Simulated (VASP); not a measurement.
# A VASP study of Te (r2SCAN + rVV10): structure first, properties next

What structure and properties does r2SCAN + rVV10 give Te, and how near are they to the measured ones? The steps: full relaxation (r2SCAN + rVV10), second relaxation, density, ELF and potential (r2SCAN + rVV10), bands along the symmetry lines (r2SCAN + rVV10), density of states (r2SCAN + rVV10), zone-centre phonons (r2SCAN + rVV10), optical spectrum (r2SCAN + rVV10), band structure (r2SCAN + rVV10 + SOC), band structure (HSE06), bands along the symmetry lines (TB-mBJ) and bands along the symmetry lines (r2SCAN + rVV10), changed input. The start is a cell from a database of measured crystal structures.

Method: r2SCAN with rVV10; plane waves and PAW (Te), in the first sound run; inputs show where later runs differ, in VASP 6.6.1.

**What experiment says.**

“Influence of Deposition Method on the Structural and Optical Properties of Ge2Sb2Te5” (2021, pmc:8269865) reports for Te, hexagonal (trigonal), by Raman, 633 nm (bulk reference, 300 K): Raman mode (A1 mode) 120 cm⁻¹ [bulk reference sample; assignment from literature].

This is a report of a sequence of runs, with most program output left out.

**1. Starting point**

Before any relaxation, the start is as follows. The structure is trigonal, space group P3_121 (No. 152). Conventional cell: a = 4.457 Å, b = 4.457 Å, c = 5.929 Å, α = 90.00°, β = 90.00°, γ = 120.00°. Te has 2 Te at 2.84 Å nearest.

Coordinates:

```xyz
3
Lattice="4.4572 0.0000 0.0000 -2.2286 3.8600 0.0000 0.0000 0.0000 5.9290" Properties=species:S:1:pos:R:3 pbc="T T T"
Te    1.1736    0.0000    1.9763
Te   -0.5868    1.0164    3.9527
Te    1.6418    2.8437    0.0000
```

**2. Full relaxation (r2SCAN + rVV10)**

The start need not lie at this functional's minimum. ISIF = 3 frees volume, shape and positions, and EDIFFG sets the threshold on forces and stress at which the search stops. r2SCAN adds the kinetic-energy density, costs more than a GGA and is run with LASPH. LUSE_VDW switches on a nonlocal correlation term for dispersion.

The input, INCAR:

```
SYSTEM = Te
PREC = Accurate
ENCUT = 400
EDIFF = 1E-06
NELM = 100
ISMEAR = 0
SIGMA = 0.05
LREAL = .FALSE.
ALGO = Normal
METAGGA = R2SCAN
LUSE_VDW = .TRUE.
IVDW_NL = 2
BPARAM = 11.95
CPARAM = 0.0093
LASPH = .TRUE.
NBANDS = 15
LORBIT = 11
LWAVE = .FALSE.
LCHARG = .FALSE.
KPAR = 2
IBRION = 2
NSW = 60
ISIF = 3
EDIFFG = -0.01
```

The input, POSCAR:

```
Te
1.0
    4.4572000000      0.0000000000      0.0000000000
   -2.2286000000      3.8600484297      0.0000000000
    0.0000000000      0.0000000000      5.9290000000
Te
3
Direct
    0.2633000000      0.0000000000      0.3333333333
    0.0000000000      0.2633000000      0.6666666667
    0.7367000000      0.7367000000      0.0000000000
```

The input, KPOINTS:

```
Automatic mesh
0
Gamma
6 6 4
0 0 0
```

PAW data sets: Te (PBE family, release 64).

Started as:

```
mpirun -np 2 vasp_std
```

Wall time 4.5 min (2 MPI ranks of Intel Xeon 6975P-C (Granite Rapids), shared host); peak memory 0.67 GiB.

The gap is read on the k-mesh alone, so it is an upper bound where the band edges lie off the mesh. The PAW data sets were made with PBE, which is usual practice but a small mismatch for other functionals. The run keeps the 6 symmetry operations of its start, so it cannot find a distortion of lower symmetry.

Step by step:

| step | energy less that of the first step (eV) | largest force (eV/Å) | pressure (GPa) | volume (Å³) |
| --- | --- | --- | --- | --- |
| 1 | 0.0000 | 0.1213 | 0.83 | 102.01 |
| 2 | -0.0014 | 0.0684 | -0.65 | 104.62 |
| 3 | -0.0043 | 0.0147 | 0.00 | 103.43 |
| 4 | -0.0043 | 0.0128 | 0.00 | 103.45 |
| 5 | -0.0035 | 0.0285 | -0.34 | 104.04 |
| 6 | -0.0042 | 0.0106 | -0.03 | 103.48 |
| 7 | -0.0043 | 0.0076 | -0.03 | 103.48 |
| 8 | -0.0044 | 0.0037 | -0.03 | 103.48 |

```csv
"conventional cell, symmetrised",before,after,change
a (Å),4.457,4.483,+0.6 %
b (Å),4.457,4.483,+0.6 %
c (Å),5.929,5.945,+0.3 %
volume (Å³/atom),34.00,34.49,+1.4 %
```

The relaxed structure:

```cif
data_structure
_symmetry_space_group_name_H-M 'P 1'
_symmetry_Int_Tables_number 1
_cell_length_a 4.4833
_cell_length_b 4.4833
_cell_length_c 5.9449
_cell_angle_alpha 90.000
_cell_angle_beta 90.000
_cell_angle_gamma 120.000
_cell_volume 103.48
loop_
_atom_site_label
_atom_site_type_symbol
_atom_site_fract_x
_atom_site_fract_y
_atom_site_fract_z
_atom_site_occupancy
Te1 Te 0.26466 0.00000 0.33333 1
Te2 Te 0.00000 0.26466 0.66667 1
Te3 Te 0.73534 0.73534 0.00000 1
```

This step gave:

| Quantity | Value |
| --- | --- |
| electrons | 18 |
| bands | 15 |
| irreducible k-points | 24 |
| symmetry operations | 6 |
| free energy (TOTEN) | -75.7361 eV |
| Fermi energy | 5.744 eV |
| pressure | -0.03383 GPa |
| metallic | no |
| valence top at k | 0.3333, 0.3333, 0.5 |
| conduction bottom at k | 0.3333, 0.3333, 0.5 |
| least direct gap at k | 0.3333, 0.3333, 0.5 |
| SCF cycles over all ionic steps | 50 |
| gap on the k-mesh | 0.3361 eV |
| least direct gap on the k-mesh | 0.3361 eV |

It ends with a largest force of 0.004 eV/Å and a pressure of -0.03 GPa. The volume lies +1.4 % from that of the database's start.

**3. Second relaxation**

A relaxation keeps the plane waves of the cell it began with, so it is repeated from the new cell, on a basis made for it.

INCAR is that of step 2.

The input, POSCAR:

```
Te
1.0
    4.4833029524      0.0000000000      0.0000000000
   -2.2416514762      3.8826542496      0.0000000000
    0.0000000000      0.0000000000      5.9449296644
Te
3
Direct
    0.2646617998      0.0000000000      0.3333333333
    0.0000000000      0.2646617998      0.6666666667
    0.7353382002      0.7353382002      0.0000000000
```

KPOINTS is that of step 2.

Started as:

```
mpirun -np 2 vasp_std
```

Wall time 50 s (2 MPI ranks); peak memory 0.65 GiB; 99 s of CPU time.

Little changed from the start: no atom moved by 0.005 Å and no cell edge by 0.1 %.

This step gave:

* free energy (TOTEN): -75.7364 eV
* pressure: -0.03140 GPa
* SCF cycles over all ionic steps: 12
* gap on the k-mesh: 0.3360 eV
* least direct gap on the k-mesh: 0.3360 eV

It ends with a largest force of 0.003 eV/Å and a pressure of -0.03 GPa. The volume moved by under 0.01 %: the run met its threshold at the first step.

**4. Density, ELF and potential (r2SCAN + rVV10)**

A single point on the relaxed cell gives a clean self-consistent state, with density, ELF and potential written out.

Changes to INCAR since step 3:

```diff
@@ -18,7 +18,5 @@
 LWAVE = .FALSE.
-LCHARG = .FALSE.
-KPAR = 2
-IBRION = 2
-NSW = 60
-ISIF = 3
-EDIFFG = -0.01
+LCHARG = .TRUE.
+ISIF = 2
+LELF = .TRUE.
+LVHAR = .TRUE.
```

POSCAR is that of step 3.

KPOINTS is that of step 3.

Started as:

```
mpirun -np 2 vasp_std
```

Elapsed: 40 s, on 2 MPI ranks; peak memory 0.47 GiB; 78 s of CPU time.

Numbers from this step:

| Quantity | Value |
| --- | --- |
| SCF cycles | 12 |
| bands | 16 |
| pressure | -0.03153 GPa |
| gap on the k-mesh | 0.3361 eV |
| least direct gap on the k-mesh | 0.3361 eV |

Valence electrons inside each PAW sphere by angular momentum. Sphere charges, by row:

```csv
atom,s (e),p (e),d (e),tot (e)
Te1,1.435,1.836,0.043,3.314
Te2,1.435,1.836,0.043,3.314
Te3,1.435,1.836,0.043,3.314
```

ELF in the ac plane at fractional y = 0.000, with atoms of Te within 0.2 Å of it. It is the smooth field of the valence electrons, not physical close to the nuclei.

Ten even steps from '_' (0.01) to '@' (0.87), each cell a mean:
```
**++--..______::++##%%%%%%##
**++::..______..--++##%%%%%%
**==::__________::==**##%%##
**==::________..::++**##%%%%
**++--..______..==**%%%%%%##
**++--..______::**%%@@@@%%##
**++==--::......++%%@@@@%%##
##******++++--::--##@@@@%%##
####%%%%%%%%**--::==########
##%%%%%%@@@@@@##--..::====++
##%%%%##%%@@@@%%++..__..::==
######**##@@@@@@**..____..==
##%%######@@@@@@++..____::==
##%%%%%%@@@@@@%%--....----++
##%%%%%%@@@@%%++::--++******
##**######**==::--**%%%%%%##
**++====--::....==%%@@@@%%##
**++--....____::**%%@@@@%%##
```
Columns run along a (4.5 Å), rows up along c (5.9 Å). Atoms in or near the plane, at fractional coordinates: Te at (0.26, 0.33).

Electrostatic potential energy in the ac plane at fractional y = 0.000, with atoms of Te within 0.2 Å of it. With pseudopotentials it is smooth inside the atoms' cores, unlike the true potential.

Ten even steps from '0' (-85 eV) to '9' (4 eV), each cell a mean:
```
99999999999888
99999999999988
99999999999999
99999999999999
99999999999888
99999999999888
99999999999888
99999999999989
99888899999999
98533589999999
85100158999999
84000048999999
85000058999999
97311379999999
98766799999999
99999999999999
99999999999888
99999999999888
```
Columns run along a (4.5 Å; values clipped at the 3rd and 97th percentile), rows up along c (5.9 Å). Atoms in or near the plane, at fractional coordinates: Te at (0.26, 0.33).

Valence density in the ac plane at fractional y = 0.000, with atoms of Te within 0.2 Å of it. It is the smooth field of the valence electrons, not physical close to the nuclei.

Ten even steps from '0' (-0.30 e/Å³) to '9' (0.50 e/Å³), each cell a mean:
```
75444444567888
65444444457888
65444344456888
65444344456888
65444444467888
75544444567888
76554444567887
76666554556777
77888765555666
79999986544556
79855897544455
79600698544445
79723797544445
79988997544456
78999875555566
77776655556677
76555444567787
76544444567888
```
Columns run along a (4.5 Å), rows up along c (5.9 Å). Atoms in or near the plane, at fractional coordinates: Te at (0.26, 0.33).

In this run the pressure is -0.03 GPa, small enough to go on.

**5. Bands along the symmetry lines (r2SCAN + rVV10)**

Levels along the symmetry lines show where the bands peak and cross; KPOINTS_OPT computes them in the converged potential.

Changes to INCAR since step 4:

```diff
@@ -15,8 +15,6 @@
 LASPH = .TRUE.
-NBANDS = 15
+NBANDS = 22
 LORBIT = 11
 LWAVE = .FALSE.
-LCHARG = .TRUE.
-ISIF = 2
-LELF = .TRUE.
-LVHAR = .TRUE.
+LCHARG = .FALSE.
+KPAR = 2
```

POSCAR is that of step 4.

KPOINTS is that of step 4.

The input, KPOINTS_OPT:

```
Line mode
16
Line-mode
Reciprocal
  0.00000000   0.00000000   0.00000000 GAMMA
  0.50000000   0.00000000   0.00000000 M

  0.50000000   0.00000000   0.00000000 M
  0.33333333   0.33333333   0.00000000 K

  0.33333333   0.33333333   0.00000000 K
  0.00000000   0.00000000   0.00000000 GAMMA

  0.00000000   0.00000000   0.00000000 GAMMA
  0.00000000   0.00000000   0.50000000 A

  0.00000000   0.00000000   0.50000000 A
  0.50000000   0.00000000   0.50000000 L

  0.50000000   0.00000000   0.50000000 L
  0.33333333   0.33333333   0.50000000 H

  0.33333333   0.33333333   0.50000000 H
  0.00000000   0.00000000   0.50000000 A

  0.50000000   0.00000000   0.50000000 L
  0.50000000   0.00000000   0.00000000 M

  0.33333333   0.33333333   0.00000000 K
  0.33333333   0.33333333   0.50000000 H
```

Started as:

```
mpirun -np 2 vasp_std
```

Run time: 2.6 min. Hardware: 2 MPI ranks; peak memory 0.66 GiB.

Spin-orbit coupling is off here; with elements this heavy it splits and shifts levels by tenths of an eV or more.

This step gave:

- bands: 22
- pressure: -0.03202 GPa
- least gap on mesh and path: 0.3052 eV
- least direct gap on mesh and path: 0.3361 eV
- valence top at k: 0.3333, 0.3333, 0.4667

The electronic bands at the labelled points (eV, zero at the valence-band top; v1 is the highest filled band, c1 the lowest empty one):

```
          point     v4     v3     v2     v1    c1    c2    c3    c4
              Γ  -2.89  -1.74  -1.74  -0.85  1.11  1.11  1.76  5.29
0.53 of the way  -3.56  -1.77  -1.08  -0.90  1.02  1.24  2.24  4.06
              M  -3.69  -3.57  -1.16  -0.90  1.04  1.14  3.31  3.91
0.53 of the way  -3.49  -3.41  -2.07  -2.01  2.00  2.37  3.67  4.18
              K  -3.14  -3.14  -2.97  -2.73  3.00  3.00  3.34  5.15
0.47 of the way  -3.18  -2.00  -1.56  -1.53  1.76  1.85  2.16  4.57
              Γ  -2.89  -1.74  -1.74  -0.85  1.11  1.11  1.76  5.29
0.47 of the way  -2.64  -1.61  -1.54  -0.90  0.84  0.86  1.33  4.82
              A  -2.81  -1.45  -1.13  -1.13  0.58  0.72  0.72  4.40
0.53 of the way  -3.32  -2.12  -1.99  -1.32  1.42  2.08  2.31  4.82
              L  -3.77  -2.48  -2.14  -0.22  0.89  2.05  2.70  4.87
0.53 of the way  -4.60  -1.48  -1.23  -0.10  0.83  1.68  2.15  5.29
              H  -5.14  -1.11  -0.03  -0.03  0.31  1.54  1.54  6.20
0.53 of the way  -3.75  -2.07  -1.75  -0.89  0.90  2.20  2.39  4.95
              A  -2.81  -1.45  -1.13  -1.13  0.58  0.72  0.72  4.40
      jump to L  -3.77  -2.48  -2.14  -0.22  0.89  2.05  2.70  4.87
0.47 of the way  -3.71  -2.06  -1.84  -1.45  1.36  2.13  2.70  4.17
              M  -3.69  -3.57  -1.16  -0.90  1.04  1.14  3.31  3.91
      jump to K  -3.14  -3.14  -2.97  -2.73  3.00  3.00  3.34  5.15
0.47 of the way  -4.20  -2.73  -1.68  -1.22  2.01  2.62  2.66  5.58
              H  -5.14  -1.11  -0.03  -0.03  0.31  1.54  1.54  6.20
```

The path lowers the gap by 0.03 eV against the mesh alone, so a band edge lies off the mesh.

**6. Density of states (r2SCAN + rVV10)**

Here the states are counted by energy and projected on the atoms. The mesh is finer than in the run before.

Changes to INCAR since step 5:

```diff
@@ -5,3 +5,3 @@
 NELM = 100
-ISMEAR = 0
+ISMEAR = -5
 SIGMA = 0.05
@@ -20 +20,2 @@
 KPAR = 2
+NEDOS = 2001
```

POSCAR is that of step 5.

The input, KPOINTS:

```
Automatic mesh
0
Gamma
9 9 6
0 0 0
```

Started as:

```
mpirun -np 2 vasp_std
```

Run time: 1.7 min. Hardware: 2 MPI ranks; peak memory 0.72 GiB.

This step gave:

* irreducible k-points: 62
* free energy (TOTEN): -75.7400 eV
* Fermi energy: 5.588 eV
* pressure: -0.04924 GPa
* valence top at k: 0.3333, 0.3333, 0.5

The density of states has structure finer than the step of the table below, so its rows give means over 0.5 eV, whole bins alone (the curve runs from -12.0 to 6.7 eV). Peaks (eV: height): total -4.68: 4.22, -3.62: 3.66, -1.12: 3.46, 1.16: 3.89; Te p -4.68: 1.84, -1.12: 1.65, 1.16: 1.84, 1.92: 1.68; Te s -11.36: 1.17, -10.22: 1.91; Te d 1.16: 0.104, 4.88: 0.321, 6.17: 0.368.

States under -12.0 eV and over 6.7 eV are left out. Table of density of states by energy, zero at the valence-band top; means over each step; values in states/eV/cell:

```csv
energy (eV),total,Te p,Te s,Te d
-11.5,1.40,0.0401,0.916,0.00377
-11.0,0.697,0.0224,0.459,0.00168
-10.5,1.46,0.0387,0.999,0.00390
-10.0,1.60,0.0452,1.11,0.00296
-9.5,0.608,0.0173,0.438,7.3e-4
-9.0,0.292,0.00705,0.220,9.3e-5
-8.5,0.0677,0.00110,0.0533,0
-8.0,0,0,0,0
-7.5,0,0,0,0
-7.0,0,0,0,0
-6.5,0,0,0,0
-6.0,0.00733,0.00287,5.7e-5,0
-5.5,0.960,0.383,0.0104,0.00323
-5.0,2.29,0.954,0.0263,0.0124
-4.5,3.04,1.33,0.0549,0.0218
-4.0,1.98,0.878,0.0581,0.0147
-3.5,2.71,1.20,0.0838,0.0185
-3.0,1.79,0.792,0.0642,0.0157
-2.5,1.49,0.628,0.0503,0.0179
-2.0,2.37,1.05,0.0767,0.0308
-1.5,3.10,1.43,0.107,0.0411
-1.0,3.04,1.47,0.102,0.0404
-0.5,1.26,0.625,0.0533,0.0181
0.0,0.0853,0.0430,0.00415,0.00110
0.5,0.0381,0.0178,0.00196,8.8e-4
1.0,2.85,1.35,0.130,0.0725
1.5,2.68,1.31,0.0884,0.0763
2.0,3.00,1.55,0.0560,0.0923
2.5,1.98,1.09,0.0283,0.0571
3.0,1.04,0.604,0.0124,0.0280
3.5,0.505,0.256,0.00479,0.0218
4.0,0.690,0.111,0.00272,0.0782
4.5,1.55,0.139,0.00561,0.210
5.0,1.63,0.137,0.00524,0.225
5.5,1.29,0.0849,0.00582,0.203
6.0,1.97,0.148,0.0106,0.324
```

The gap on this mesh is 0.34 eV. In the top eV of the valence band the largest shares in the PAW spheres are Te p 49 %; in the lowest eV of the conduction band, Te p 47 %. The rest lies in smaller channels or between the spheres.

**7. Zone-centre phonons (r2SCAN + rVV10)**

Zone-centre modes test whether the atoms sit at a minimum within this cell. IBRION = 6 takes the force constants from differences of forces between displaced cells, so the forces must be tight.

The input, INCAR:

```
SYSTEM = Te
PREC = Accurate
ENCUT = 400
EDIFF = 1E-08
NELM = 100
ISMEAR = 0
SIGMA = 0.05
LREAL = .FALSE.
ALGO = Normal
METAGGA = R2SCAN
LUSE_VDW = .TRUE.
IVDW_NL = 2
BPARAM = 11.95
CPARAM = 0.0093
LASPH = .TRUE.
NBANDS = 15
LORBIT = 11
LWAVE = .FALSE.
LCHARG = .FALSE.
KPAR = 2
IBRION = 6
NFREE = 2
POTIM = 0.015
ISIF = 2
NSW = 1
```

POSCAR is that of step 6.

The input, KPOINTS:

```
Automatic mesh
0
Gamma
6 6 4
0 0 0
```

Started as:

```
mpirun -np 2 vasp_std
```

Run time: 7.9 min. Hardware: 2 MPI ranks; peak memory 0.74 GiB; 16 min of CPU time.

The last energy, forces, stress and levels in OUTCAR belong to the last displaced cell, not to the cell of POSCAR.

This step gave:

```
bands                     : 15
irreducible k-points      : 24
pressure of the cell      : -0.03295 GPa
largest force of the cell : 0.003922 eV/Å
```

Transverse limit, no LO-TO splitting. Modes at Γ:

```
mode  frequency (cm⁻¹)  symmetry
   1              -0.1  acoustic
   2               0.0  acoustic
   3               0.0  acoustic
   4              87.1        A2
   5              87.7         E
   6              87.7         E
   7             119.0        A1
   8             137.6         E
   9             137.6         E
```

Displacements in mode 4 (87.1 cm⁻¹), the largest set to 1:
```
Te1  0.00  1.00  0.00
Te2 -0.87 -0.50  0.00
Te3  0.87 -0.50  0.00
```

Displacements in mode 9 (137.6 cm⁻¹), the largest set to 1:
```
Te1  0.11 -0.24 -1.00
Te2 -0.26  0.02  0.92
Te3  0.15  0.22  0.08
```

The three acoustic modes lie within 0.1 cm⁻¹ of zero, and all others are real. By the characters of their eigenvectors the optical modes sort into (cm⁻¹) Raman active: E 88, A1 119, E 138; infrared active: A2 87, E 88, E 138.

[end of part 1 of 2]

[Lines on the potential files, build, host, timing and source positions are cut from VASP's logs without a mark.]

[Logs are printed without paths, hosts, clocks, repeated set-up lines and the standing remarks that a program may print on its own settings, such as how far it seeks lower states.]

[Hosts, paths, dates, database ids (printed as entryN), source tags and the programs' standing remarks are cut or masked in the printed files.]

[A measured line is paired with the nearest computed mode of its activity, which favours agreement.]

[In band tables of VASP the shares of atoms and orbitals are scaled to a sum of 1 inside the atoms' spheres.]
